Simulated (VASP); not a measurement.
# MnAl6 (Cmcm) in VASP: further runs

MnAl6 is run at these levels: PBEsol; tasks: single point.

Program: VASP 6.6.1. These are calculated values, not measurements. Logs are shortened: lines on timing, memory, paths and dates and some standing lists are left out, and cuts for length are marked.

### Step 1. The cell of the first run

It takes space group Cmcm (No. 63, orthorhombic). The conventional cell has a = 7.194 Å, b = 6.152 Å, c = 8.359 Å, α = 90.00°, β = 90.00°, γ = 90.00°. Mn (site symmetry m2m) has 10 Al at 2.34 to 2.52 Å within 3.1 Å. Within 3.3 Å of Al (site symmetry m) lie 2 Mn at 2.42 to 2.52 Å and 13 Al at 2.62 to 3.23 Å. Within 3.3 Å of Al (site symmetry 2) lie 2 Mn at 2.45 Å and 11 Al at 2.52 to 3.26 Å. Within 3.3 Å of Al (site symmetry m) lie 1 Mn at 2.34 Å and 12 Al at 2.42 to 3.21 Å.

### Step 2. Single point, PBEsol (13.21 Å³/atom)

INCAR reads:

```
PREC = Accurate ; ENCUT = 520
EDIFF = 1E-6 ; ISMEAR = 0
SIGMA = 0.1 ; LREAL = False
LASPH = True ; NELM = 80
ALGO = Fast ; ISIF = 2
LWAVE = False ; LCHARG = False
GGA = PS ; NBANDS = 44
```

KPOINTS reads:

```
Automatic mesh
0
Gamma
  8 8 4
```

POSCAR reads:

```
MnAl6
1.0
    3.5968056543     -3.0758708812      0.0000000000
    3.5968056543      3.0758708812      0.0000000000
    0.0000000000      0.0000000000      8.3588399008
Mn Al
2 12
Direct
    0.4636223236      0.5363776764      0.7500000000
    0.5363776764      0.4636223236      0.2500000000
    0.6121320980      0.0242885550      0.7500000000
    0.3878679020      0.9757114450      0.2500000000
    0.3247355782      0.3247355782      0.0000000000
    0.6752644218      0.6752644218      0.5000000000
    0.6752644218      0.6752644218      0.0000000000
    0.3247355782      0.3247355782      0.5000000000
    0.8548934443      0.1451065557      0.0978135545
    0.1451065557      0.8548934443      0.5978135545
    0.8548934443      0.1451065557      0.4021864455
    0.1451065557      0.8548934443      0.9021864455
    0.0242885550      0.6121320980      0.2500000000
    0.9757114450      0.3878679020      0.7500000000
```

Potentials or basis: VASP PAW PBE potentials, release 64 (Mn_pv, Al).

Started as:

```console
> cat potpaw_PBE.64/Mn_pv/POTCAR potpaw_PBE.64/Al/POTCAR > POTCAR
> mpirun -np 1 vasp_std > vasp.out
```

OUTCAR:

```text
PREC = Accurate
   ENCUT = 520
   EDIFF = 1E-6
   ISMEAR = 0
   LREAL = False
   LASPH = True
   NELM = 80
   ISIF = 2
   GGA = PS

 ion  position               nearest neighbor table
   1  0.464  0.536  0.750-  10 2.34  12 2.34  14 2.42   3 2.42   8 2.45   5 2.45   6 2.45   7 2.45
                            14 2.52   3 2.52
   2  0.536  0.464  0.250-   9 2.34  11 2.34   4 2.42  13 2.42   8 2.45   5 2.45   6 2.45   7 2.45
                            13 2.52   4 2.52
   3  0.612  0.024  0.750-   1 2.42   1 2.52  14 2.62   7 2.65   6 2.65   8 2.76   5 2.76  12 2.77
                            10 2.77  12 2.83  10 2.83   9 3.21  11 3.21  14 3.23  14 3.23
   4  0.388  0.976  0.250-   2 2.42   2 2.52  13 2.62   5 2.65   8 2.65   7 2.76   6 2.76   9 2.77
                            11 2.77   9 2.83  11 2.83  10 3.21  12 3.21  13 3.23  13 3.23
   5  0.325  0.325  0.000-   1 2.45   2 2.45   7 2.52   9 2.63  12 2.63  12 2.65   9 2.65   4 2.65
                            14 2.65  13 2.76   3 2.76   7 3.26   7 3.26
   6  0.675  0.675  0.500-   1 2.45   2 2.45   8 2.52  10 2.63  11 2.63  11 2.65  10 2.65   3 2.65
                            13 2.65   4 2.76  14 2.76   8 3.26   8 3.26
   7  0.675  0.675  0.000-   1 2.45   2 2.45   5 2.52   9 2.63  12 2.63   9 2.65  12 2.65   3 2.65
                            13 2.65   4 2.76  14 2.76   5 3.26   5 3.26
   8  0.325  0.325  0.500-   1 2.45   2 2.45   6 2.52  10 2.63  11 2.63  10 2.65  11 2.65   4 2.65
                            14 2.65  13 2.76   3 2.76   6 3.26   6 3.26
   9  0.855  0.145  0.098-   2 2.34  12 2.42  11 2.54   5 2.63   7 2.63   7 2.65   5 2.65  13 2.77
                             4 2.77   4 2.83  13 2.83  14 3.21   3 3.21
  10  0.145  0.855  0.598-   1 2.34  11 2.42  12 2.54   8 2.63   6 2.63   6 2.65   8 2.65   3 2.77
                            14 2.77  14 2.83   3 2.83   4 3.21  13 3.21
  11  0.855  0.145  0.402-   2 2.34  10 2.42   9 2.54   8 2.63   6 2.63   6 2.65   8 2.65  13 2.77
                             4 2.77   4 2.83  13 2.83  14 3.21   3 3.21
  12  0.145  0.855  0.902-   1 2.34   9 2.42  10 2.54   5 2.63   7 2.63   7 2.65   5 2.65   3 2.77
                            14 2.77  14 2.83   3 2.83   4 3.21  13 3.21
  13  0.024  0.612  0.250-   2 2.42   2 2.52   4 2.62   6 2.65   7 2.65   5 2.76   8 2.76   9 2.77
                            11 2.77   9 2.83  11 2.83  10 3.21  12 3.21   4 3.23   4 3.23
  14  0.976  0.388  0.750-   1 2.42   1 2.52   3 2.62   8 2.65   5 2.65   6 2.76   7 2.76  12 2.77
                            10 2.77  12 2.83  10 2.83   9 3.21  11 3.21   3 3.23   3 3.23

  LATTYP: Found a base centered orthorhombic cell.
 ALAT       =     6.1517417624
 B/A-ratio  =     1.1693617168
 C/A-ratio  =     1.3587761359

  Lattice vectors:

 A1 = (  -3.5968056543,  -3.0758708812,   0.0000000000)
 A2 = (   3.5968056543,  -3.0758708812,   0.0000000000)
 A3 = (   0.0000000000,   0.0000000000,   8.3588399008)

Analysis of symmetry for initial positions (statically):
=====================================================================
 Subroutine PRICEL returns:
 Original cell was already a primitive cell.

 Routine SETGRP: Setting up the symmetry group for a
 base centered orthorhombic supercell.

 Subroutine GETGRP returns: Found  8 space group operations
 (whereof  4 operations were pure point group operations)
 out of a pool of  8 trial point group operations.

The static configuration has the point symmetry C_2h.
 The point group associated with its full space group is D_2h.

Analysis of symmetry for dynamics (positions and initial velocities):
=====================================================================
 Subroutine PRICEL returns:
 Original cell was already a primitive cell.

 Routine SETGRP: Setting up the symmetry group for a
 base centered orthorhombic supercell.

 Subroutine GETGRP returns: Found  8 space group operations
 (whereof  4 operations were pure point group operations)
 out of a pool of  8 trial point group operations.

The dynamic configuration has the point symmetry C_2h.
 The point group associated with its full space group is D_2h.

 Subroutine INISYM returns: Found  8 space group operations
 (whereof  4 operations are pure point group operations),
 and found     1 'primitive' translations

----------------------------------------------------------------------------------------

                                     Primitive cell

  volume of cell :     184.9529

  direct lattice vectors                    reciprocal lattice vectors
     3.596805654 -3.075870881  0.000000000     0.139012237 -0.162555588  0.000000000
     3.596805654  3.075870881  0.000000000     0.139012237  0.162555588  0.000000000
[... 64 lines left out ...]
 Following reciprocal coordinates:
            Coordinates               Weight
  0.000000  0.000000  0.000000      1.000000
  0.125000  0.000000  0.000000      4.000000
  0.250000  0.000000  0.000000      4.000000
  0.375000 -0.000000  0.000000      4.000000
  0.500000  0.000000  0.000000      2.000000
  0.125000  0.125000  0.000000      2.000000
[... 16 lines left out ...]
  0.125000  0.000000  0.250000      8.000000
  0.250000  0.000000  0.250000      8.000000
 [... further k-points ...]
   k-points           NKPTS =     63   k-points in BZ     NKDIM =     63   number of bands    NBANDS=     44
   number of dos      NEDOS =    301   number of ions     NIONS =     14
   total plane-waves  NPLWV =  82944
   dimension x,y,z NGX =    36 NGY =   36 NGZ =   64
   dimension x,y,z NGXF=    72 NGYF=   72 NGZF=  128
   ions per type =               2  12
   NGX,Y,Z   is equivalent  to a cutoff of  12.65, 12.65, 12.73 a.u.
   NGXF,Y,Z  is equivalent  to a cutoff of  25.29, 25.29, 25.46 a.u.
 SYSTEM =  unknown system
   PREC   = accura    normal or accurate (medium, high low for compatibility)
   ISTART =      0    job   : 0-new  1-cont  2-samecut
   ICHARG =      2    charge: 1-file 2-atom 10-const
   ISPIN  =      1    spin polarized calculation?
   LNONCOLLINEAR =      F non collinear calculations
   LSORBIT =      F    spin-orbit coupling
   LASPH  =      T    aspherical Exc in radial PAW
   ENCUT  =  520.0 eV  38.22 Ry    6.18 a.u.   8.80  8.80 15.54*2*pi/ulx,y,z
   NELM   =     80;   NELMIN=  2; NELMDL= -5     # of ELM steps
   EDIFF  = 0.1E-05   stopping-criterion for ELM
   LREAL  =      F    real-space projection
   EDIFFG = 0.1E-04   stopping-criterion for IOM
   NSW    =      0    number of steps for IOM
   IBRION =     -1    ionic relax: 0-MD 1-quasi-New 2-CG
   NFREE  =      0    steps in history (QN), initial steepest desc. (CG)
   ISIF   =      2    stress and relaxation
   ISYM   =      2    0-nonsym 1-usesym 2-fastsym
   POTIM  = 0.5000    time-step for ionic-motion
   TEBEG  =    0.0;   TEEND  =   0.0 temperature during run
   PSTRESS=    0.0 pullay stress
   NELECT =      62.0000    total number of electrons
   NUPDOWN=      -1.0000    fix difference up-down
   EMIN   =  10.00;   EMAX   =-10.00  energy-range for DOS
   EFERMI =   0.00;   METHOD = LEGACY
   ISMEAR =     0;   SIGMA  =   0.10  broadening in eV -4-tet -1-fermi 0-gaus
   EFERMI_NEDOS =   21; number of points for ismear=-14 and -15
   IALGO  =     68    algorithm
   IMIX   =      4    mixing-type and parameters
     AMIX     =   0.40;   BMIX     =  1.00
     AMIX_MAG =   1.60;   BMIX_MAG =  1.00
  volume/ion in A,a.u.               =      13.21        89.15
  Fermi-wavevector in a.u.,A,eV,Ry     =   1.137239  2.149070 17.596582  1.293312
  Thomas-Fermi vector in A             =   2.273944
   LORBIT       =      0    0 simple, 1 ext, 2 COOP (PROOUT), +10 PAW based schemes
   GGA     = PS    functional components
   LHFCALC =     F    Hartree Fock is set to
   AEXX    =    0.0000 exact exchange contribution
   IVDW    =     0    specifies the selected vdW correction
   LEPSILON=     F    determine dielectric tensor
   LRPA    =     F    only Hartree local field effects (RPA)
 non-spin polarized calculation
 RMM-DIIS sequential band-by-band and
 Gauss-broadening in eV      SIGMA  =   0.10
  energy-cutoff  :      520.00
  volume of cell :      184.95
 maximum number of plane-waves:      5017
   NGX = 17   NGY = 17   NGZ = 31

 number of electron      62.0000025 magnetization

 Free energy of the ion-electron system (eV)
  ---------------------------------------------------
  ext. energy  EPLUGINS =         0.00000000
  ---------------------------------------------------
  free energy    TOTEN  =       -69.64889310 eV

  energy without entropy =      -69.63212661  energy(sigma->0) =      -69.64050985

 E-fermi :   9.7961     XC(G=0): -11.3070

 val. band max:        9.7936120809   @ k =   0.5000   0.1250   0.2500
 cond. band min:       9.8018371380   @ k =   0.1250   0.0000   0.0000
 fundamental gap:      0.0082250570
 Fermi energy:         9.7961096804

 k-point     1 :       0.0000    0.0000    0.0000
  band No.  band energies     occupation
      1     -37.3069      2.00000
      2     -37.3068      2.00000
      3     -37.2682      2.00000
      4     -37.2669      2.00000
      5     -37.2582      2.00000
      6     -37.2580      2.00000
[... 1093 lines left out ...]
     42      12.9747      0.00000
     43      13.1293      0.00000

 [... further k-points ...]

 [bands above 43 left out]

------------------------ aborting loop because EDIFF is reached ----------------------------------------

  FORCE on cell =-STRESS in cart. coord.  units (eV):
  Direction    XX          YY          ZZ          XY          YZ          ZX
  --------------------------------------------------------------------------------------
  -------------------------------------------------------------------------------------
  Total       21.1888690     21.0987454     21.0987994      0.0000000      0.0000000      0.0000000
  in kB      183.5512228    182.7705164    182.7709836      0.0000000      0.0000000      0.0000000
  external PRESSURE =     183.0309076 kB  Pullay stress =       0.0000000 kB

 VOLUME and BASIS-vectors are now :
 -----------------------------------------------------------------------------
  energy-cutoff  :      520.00
  volume of cell :      184.95
      direct lattice vectors                 reciprocal lattice vectors
     3.596805654 -3.075870881  0.000000000     0.139012237 -0.162555588  0.000000000
     3.596805654  3.075870881  0.000000000     0.139012237  0.162555588  0.000000000
     0.000000000  0.000000000  8.358839901     0.000000000  0.000000000  0.119633826

 POSITION                                       TOTAL-FORCE (eV/Angst)
 -----------------------------------------------------------------------------------
      3.59681      0.22379      6.26913        -0.000000     -0.007260      0.000000
      3.59681     -0.22379      2.08971        -0.000000      0.007260     -0.000000
      2.28908     -1.80813      6.26913         0.002527      0.001590     -0.000000
      4.90453      1.80813      2.08971        -0.002527     -0.001590      0.000000
      2.33602      0.00000      0.00000         0.002579     -0.000000      0.000000
      4.85759      0.00000      4.17942        -0.002579     -0.000000      0.000000
      4.85759      0.00000      0.00000        -0.002579     -0.000000     -0.000000
      2.33602      0.00000      4.17942         0.002579     -0.000000     -0.000000
      3.59681     -2.18321      0.81761        -0.000000      0.003160     -0.007540
      3.59681      2.18321      4.99703        -0.000000     -0.003160     -0.007540
      3.59681     -2.18321      3.36181        -0.000000      0.003160      0.007540
      3.59681      2.18321      7.54123        -0.000000     -0.003160      0.007540
      2.28908      1.80813      2.08971         0.002527     -0.001590      0.000000
      4.90453     -1.80813      6.26913        -0.002527      0.001590      0.000000
 -----------------------------------------------------------------------------------
    total drift:                                0.000000     -0.000000     -0.000000

  FREE ENERGIE OF THE ION-ELECTRON SYSTEM (eV)
  ---------------------------------------------------
  free  energy   TOTEN  =       -69.6488930977 eV

  energy  without entropy=      -69.6321266098  energy(sigma->0) =      -69.64050985
```

It took 17 min on 1 thread of Intel Xeon 8259CL, shared host; peak memory 0.52 GiB.

Results:

- Free energy: -69.6489 eV
- Pressure: 18.3 GPa
- Largest force: 0.008 eV/Å
- Band gap on the k mesh: zero (bands 31 and 32 overlap by 1.27 eV)

Forces in eV/Å, atoms in the order of the input:
```
Mn   0.000 -0.007  0.000
Mn   0.000  0.007  0.000
Al   0.003  0.002  0.000
Al  -0.003 -0.002  0.000
Al   0.003  0.000  0.000
Al  -0.003  0.000  0.000
Al  -0.003  0.000  0.000
Al   0.003  0.000  0.000
Al   0.000  0.003 -0.008
Al   0.000 -0.003 -0.008
Al   0.000  0.003  0.008
Al   0.000 -0.003  0.008
Al   0.003 -0.002  0.000
Al  -0.003  0.002  0.000
```

Stress tensor (GPa, compression positive):
```
18.36  0.00  0.00
 0.00 18.28  0.00
 0.00  0.00 18.28
```

Levels at points of the mesh, in eV from the Fermi level:
```tsv
k point	band 27	band 28	band 29	band 30	band 31	band 32	band 33	band 34	band 35	band 36
(0.00, 0.00, 0.00)	-1.48	-1.35	-0.92	-0.84	-0.56	-0.04	0.63	0.99	1.33	1.65
(0.50, 0.00, 0.00)	-1.57	-1.02	-0.95	-0.79	-0.31	0.19	0.54	0.62	0.95	1.84
(0.50, 0.50, 0.00)	-0.58	-0.50	-0.38	-0.17	0.12	0.25	0.40	1.28	2.25	2.66
(0.00, 0.00, 0.50)	-1.35	-1.35	-0.84	-0.84	-0.54	-0.54	1.14	1.14	1.25	1.25
(0.50, 0.00, 0.50)	-1.06	-1.06	-0.62	-0.62	0.44	0.44	1.21	1.21	1.51	1.51
(0.50, 0.50, 0.50)	-0.55	-0.55	-0.45	-0.45	0.07	0.07	3.25	3.25	3.41	3.41
```

Caveat: the cell stands under pressure; the PAW data sets were made with another functional, which shifts forces and pressure a little; the run has no spin polarisation. Spin polarisation is off, so any magnetic state and its effect on volume and gap are missing.

### Step 3. Single point, PBEsol (13.66 Å³/atom)

This run uses another cell than the first one, of 13.66 Å³/atom.

INCAR reads:

```
ALGO     = Fast           # electronic algorithm
EDIFF    = 1E-6           # SCF threshold, eV
ENCUT    = 520            # plane-wave cutoff, eV
GGA      = PS             # functional
ISIF     = 2              # what is computed and relaxed
ISMEAR   = 0              # smearing method
LASPH    = True           # aspherical terms in the spheres
LCHARG   = False          # write CHGCAR
LREAL    = False          # projectors in reciprocal space
LWAVE    = False          # write WAVECAR
NBANDS   = 44             # bands
NELM     = 100            # most SCF steps
PREC     = Accurate       # precision mode
SIGMA    = 0.1            # smearing width, eV
```

KPOINTS reads:

```
k-points
0
Gamma
  8 8 4
```

POSCAR reads:

```
MnAl6
1.0
    3.6344919930     -3.1096366851      0.0000000000
    3.6344919930      3.1096366851      0.0000000000
    0.0000000000      0.0000000000      8.4612871275
Mn Al
2 12
Direct
    0.4620334122      0.5379665878      0.7500000000
    0.5379665878      0.4620334122      0.2500000000
    0.6101090524      0.0258915050      0.7500000000
    0.3898909476      0.9741084950      0.2500000000
    0.3252718027      0.3252718027      0.0000000000
    0.6747281973      0.6747281973      0.5000000000
    0.6747281973      0.6747281973      0.0000000000
    0.3252718027      0.3252718027      0.5000000000
    0.8558366156      0.1441633844      0.0984442114
    0.1441633844      0.8558366156      0.5984442114
    0.8558366156      0.1441633844      0.4015557886
    0.1441633844      0.8558366156      0.9015557886
    0.0258915050      0.6101090524      0.2500000000
    0.9741084950      0.3898909476      0.7500000000
```

Potentials or basis: VASP PAW PBE potentials, release 64 (Mn_pv, Al).

Started as:

```console
> cat potpaw_PBE.64/Mn_pv/POTCAR potpaw_PBE.64/Al/POTCAR > POTCAR
> mpirun -np 1 vasp_std > vasp.out
```

Wall time 17 min (1 thread of Intel Xeon 8259CL, shared host); peak memory 0.53 GiB.

The run converged. Its results:

```yaml
Free_energy: -70.2552 eV
Pressure: 12.7 GPa
Largest_force: 0.008 eV/Å
Band_gap_on_the_k_mesh: zero (bands 31 and 32 overlap by 1.26 eV)
```

Forces on the atoms (eV/Å):
```
Mn   0.000 -0.006  0.000
Mn   0.000  0.006  0.000
Al   0.002  0.002  0.000
Al  -0.002 -0.002  0.000
Al   0.002  0.000  0.000
Al  -0.002  0.000  0.000
Al  -0.002  0.000  0.000
Al   0.002  0.000  0.000
Al   0.000  0.003 -0.007
Al   0.000 -0.003 -0.007
Al   0.000  0.003  0.007
Al   0.000 -0.003  0.007
Al   0.002 -0.002  0.000
Al  -0.002  0.002  0.000
```

Levels at points of the mesh, in eV from the Fermi level:
```csv
k point,band 29,band 30,band 31,band 32,band 33,band 34
"(0.00, 0.00, 0.00)",-0.90,-0.84,-0.53,-0.04,0.59,0.96
"(0.50, 0.00, 0.00)",-0.93,-0.78,-0.29,0.19,0.53,0.59
"(0.50, 0.50, 0.00)",-0.42,-0.20,0.10,0.25,0.36,1.23
"(0.00, 0.00, 0.50)",-0.81,-0.81,-0.56,-0.56,1.08,1.08
"(0.50, 0.00, 0.50)",-0.61,-0.61,0.44,0.44,1.17,1.17
"(0.50, 0.50, 0.50)",-0.43,-0.43,0.06,0.06,3.20,3.20
```

Caveat: the cell stands under pressure; the PAW data sets were made with another functional, which shifts forces and pressure a little; the run has no spin polarisation. Spin polarisation is off, so any magnetic state and its effect on volume and gap are missing.
